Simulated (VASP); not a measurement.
# LaIr2 (Fd-3m) in VASP: single point with PBEsol

Aim: the single point of LaIr2 with PBEsol.

Program: VASP 6.6.1. These are calculated values, not measurements. Logs are shortened: lines on timing, memory, paths and dates and some standing lists are left out, and cuts for length are marked.

## (1) The cell of the first run

The structure is cubic, space group Fd-3m (No. 227). Conventional cell: a = 7.686 Å, b = 7.686 Å, c = 7.686 Å, α = 90.00°, β = 90.00°, γ = 90.00°. Within 4.2 Å of La (site symmetry -43m) lie 12 Ir at 3.19 Å and 4 La at 3.33 Å. Within 3.6 Å of Ir (site symmetry -3m) lie 6 Ir at 2.72 Å and 6 La at 3.19 Å.

## (2) Single point, PBEsol

INCAR reads:

```
PREC     = Accurate       # precision mode
ENCUT    = 520            # plane-wave cutoff, eV
EDIFF    = 1E-7           # SCF threshold, eV
ISMEAR   = -1             # smearing method
SIGMA    = 0.05           # smearing width, eV
LREAL    = F              # projectors in reciprocal space
LASPH    = T              # aspherical terms in the spheres
NELM     = 100            # most SCF steps
ALGO     = Normal         # electronic algorithm
ISIF     = 2              # what is computed and relaxed
LWAVE    = F              # write WAVECAR
LCHARG   = F              # write CHGCAR
GGA      = PS             # functional
NBANDS   = 38             # bands
```

KPOINTS reads:

```
regular mesh
0
Gamma
  5 5 5
```

POSCAR reads:

```
LaIr2
1.0
    0.0000000000      3.8430000000      3.8430000000
    3.8430000000      0.0000000000      3.8430000000
    3.8430000000      3.8430000000      0.0000000000
La Ir
2 4
Direct
    0.0000000000      0.0000000000      0.0000000000
    0.2500000000      0.2500000000      0.2500000000
    0.6250000000      0.6250000000      0.6250000000
    0.1250000000      0.6250000000      0.6250000000
    0.6250000000      0.6250000000      0.1250000000
    0.6250000000      0.1250000000      0.6250000000
```

Potentials or basis: VASP PAW PBE potentials, release 64 (La, Ir).

Started as:

```console
$ cat potpaw_PBE.64/La/POTCAR potpaw_PBE.64/Ir/POTCAR > POTCAR
$ mpirun -np 1 vasp_std > vasp.out
```

OUTCAR:

```text
PREC = Accurate
   ENCUT = 520
   EDIFF = 1E-7
   ISMEAR = -1
   LREAL = F
   LASPH = T
   NELM = 100
   ISIF = 2
   GGA = PS

 ion  position               nearest neighbor table
   1  0.000  0.000  0.000-   6 3.19   4 3.19   3 3.19   5 3.19   5 3.19   5 3.19   3 3.19   4 3.19
                             6 3.19   4 3.19   3 3.19   6 3.19   2 3.33   2 3.33   2 3.33   2 3.33
   2  0.250  0.250  0.250-   5 3.19   3 3.19   4 3.19   6 3.19   4 3.19   6 3.19   3 3.19   6 3.19
                             5 3.19   3 3.19   5 3.19   4 3.19   1 3.33   1 3.33   1 3.33   1 3.33
   3  0.625  0.625  0.625-   4 2.72   5 2.72   6 2.72   5 2.72   6 2.72   4 2.72   1 3.19   2 3.19
                             1 3.19   2 3.19   1 3.19   2 3.19
   4  0.125  0.625  0.625-   3 2.72   5 2.72   6 2.72   3 2.72   5 2.72   6 2.72   2 3.19   1 3.19
                             2 3.19   1 3.19   1 3.19   2 3.19
   5  0.625  0.625  0.125-   3 2.72   3 2.72   4 2.72   6 2.72   6 2.72   4 2.72   1 3.19   2 3.19
                             1 3.19   2 3.19   1 3.19   2 3.19
   6  0.625  0.125  0.625-   3 2.72   5 2.72   3 2.72   4 2.72   5 2.72   4 2.72   1 3.19   2 3.19
                             2 3.19   1 3.19   1 3.19   2 3.19

  LATTYP: Found a face centered cubic cell.
 ALAT       =     7.6860000000

  Lattice vectors:

 A1 = (   0.0000000000,   3.8430000000,   3.8430000000)
 A2 = (   3.8430000000,   0.0000000000,   3.8430000000)
 A3 = (   3.8430000000,   3.8430000000,   0.0000000000)

Analysis of symmetry for initial positions (statically):
=====================================================================
 Subroutine PRICEL returns:
 Original cell was already a primitive cell.

 Routine SETGRP: Setting up the symmetry group for a
 face centered cubic supercell.

 Subroutine GETGRP returns: Found 48 space group operations
 (whereof 24 operations were pure point group operations)
 out of a pool of 48 trial point group operations.

The static configuration has the point symmetry T_d .
 The point group associated with its full space group is O_h .

Analysis of symmetry for dynamics (positions and initial velocities):
=====================================================================
 Subroutine PRICEL returns:
 Original cell was already a primitive cell.

 Routine SETGRP: Setting up the symmetry group for a
 face centered cubic supercell.

 Subroutine GETGRP returns: Found 48 space group operations
 (whereof 24 operations were pure point group operations)
 out of a pool of 48 trial point group operations.

The dynamic configuration has the point symmetry T_d .
 The point group associated with its full space group is O_h .

 Subroutine INISYM returns: Found 48 space group operations
[... 94 lines left out ...]
   IBRION =     -1    ionic relax: 0-MD 1-quasi-New 2-CG
   NFREE  =      0    steps in history (QN), initial steepest desc. (CG)
   ISIF   =      2    stress and relaxation
   ISYM   =      2    0-nonsym 1-usesym 2-fastsym
   POTIM  = 0.5000    time-step for ionic-motion
   TEBEG  =    0.0;   TEEND  =   0.0 temperature during run
   PSTRESS=    0.0 pullay stress
   NELECT =      58.0000    total number of electrons
   NUPDOWN=      -1.0000    fix difference up-down
   EMIN   =  10.00;   EMAX   =-10.00  energy-range for DOS
   EFERMI =   0.00;   METHOD = LEGACY
   ISMEAR =    -1;   SIGMA  =   0.05  broadening in eV -4-tet -1-fermi 0-gaus
   EFERMI_NEDOS =   21; number of points for ismear=-14 and -15
   IALGO  =     38    algorithm
   IMIX   =      4    mixing-type and parameters
     AMIX     =   0.40;   BMIX     =  1.00
     AMIX_MAG =   1.60;   BMIX_MAG =  1.00
  volume/ion in A,a.u.               =      18.92       127.67
  Fermi-wavevector in a.u.,A,eV,Ry     =   1.308791  2.473257 23.305896  1.712935
  Thomas-Fermi vector in A             =   2.439434
   LORBIT       =      0    0 simple, 1 ext, 2 COOP (PROOUT), +10 PAW based schemes
   GGA     = PS    functional components
   LHFCALC =     F    Hartree Fock is set to
   AEXX    =    0.0000 exact exchange contribution
   IVDW    =     0    specifies the selected vdW correction
   LEPSILON=     F    determine dielectric tensor
   LRPA    =     F    only Hartree local field effects (RPA)
 non-spin polarized calculation
  energy-cutoff  :      520.00
  volume of cell :      113.51
 maximum number of plane-waves:      3119
   NGX = 21   NGY = 21   NGZ = 21

 number of electron      58.0000005 magnetization

 Free energy of the ion-electron system (eV)
  ---------------------------------------------------
  ext. energy  EPLUGINS =         0.00000000
  ---------------------------------------------------
  free energy    TOTEN  =       -54.18044704 eV

  energy without entropy =      -54.15556781  energy(sigma->0) =      -54.16800742

 E-fermi :   9.7470     XC(G=0): -12.5009

 val. band max:        9.7419573382   @ k =   0.2000   0.2000   0.0000
 cond. band min:       9.9099684148   @ k =   0.2000   0.2000   0.0000
 fundamental gap:      0.1680110765
 Fermi energy:         9.7470073388

 k-point     1 :       0.0000    0.0000    0.0000
  band No.  band energies     occupation
      1     -22.3308      2.00000
      2     -21.8313      2.00000
      3      -6.5873      2.00000
      4      -6.5873      2.00000
      5      -6.5873      2.00000
      6      -5.5751      2.00000
[... 399 lines left out ...]
     37      12.5045      0.00000
     38      12.5642      0.00000

------------------------ aborting loop because EDIFF is reached ----------------------------------------

  FORCE on cell =-STRESS in cart. coord.  units (eV):
  Direction    XX          YY          ZZ          XY          YZ          ZX
  --------------------------------------------------------------------------------------
  -------------------------------------------------------------------------------------
  Total       -2.3496653     -2.3496653     -2.3496653      0.0000000      0.0000000     -0.0000000
  in kB      -33.1646507    -33.1646507    -33.1646507      0.0000000      0.0000000     -0.0000000
  external PRESSURE =     -33.1646507 kB  Pullay stress =       0.0000000 kB

 VOLUME and BASIS-vectors are now :
 -----------------------------------------------------------------------------
  energy-cutoff  :      520.00
  volume of cell :      113.51
      direct lattice vectors                 reciprocal lattice vectors
     0.000000000  3.843000000  3.843000000    -0.130106687  0.130106687  0.130106687
     3.843000000  0.000000000  3.843000000     0.130106687 -0.130106687  0.130106687
     3.843000000  3.843000000  0.000000000     0.130106687  0.130106687 -0.130106687

 POSITION                                       TOTAL-FORCE (eV/Angst)
 -----------------------------------------------------------------------------------
      0.00000      0.00000      0.00000         0.000000      0.000000     -0.000000
      1.92150      1.92150      1.92150         0.000000     -0.000000      0.000000
      4.80375      4.80375      4.80375        -0.000000      0.000000      0.000000
      4.80375      2.88225      2.88225        -0.000000      0.000000      0.000000
      2.88225      2.88225      4.80375        -0.000000      0.000000      0.000000
      2.88225      4.80375      2.88225        -0.000000      0.000000      0.000000
 -----------------------------------------------------------------------------------
    total drift:                                0.000000      0.000000      0.000000

  FREE ENERGIE OF THE ION-ELECTRON SYSTEM (eV)
  ---------------------------------------------------
  free  energy   TOTEN  =       -54.1804470425 eV

  energy  without entropy=      -54.1555678073  energy(sigma->0) =      -54.16800742
```

Wall time 39 s (1 thread of Intel Xeon 6975P-C (Granite Rapids), shared host); peak memory 0.26 GiB.

What came out:

```yaml
Free_energy: -54.1804 eV
Pressure: -3.3 GPa
Band_gap_on_the_k_mesh: zero (band 29 reaches 10.51 eV, above the bottom of band 30 at 9.55 eV)
```

Levels at points of the mesh, in eV from the Fermi level:
```tsv
k point	band 25	band 26	band 27	band 28	band 29	band 30	band 31	band 32	band 33	band 34
(0.00, 0.00, 0.00)	-0.63	-0.63	-0.57	-0.57	0.76	0.76	0.76	0.89	2.13	2.13
```

Caveat: the PAW data sets were made with another functional, which shifts forces and pressure a little; spin-orbit coupling is left out, which moves the levels of the heavy elements.
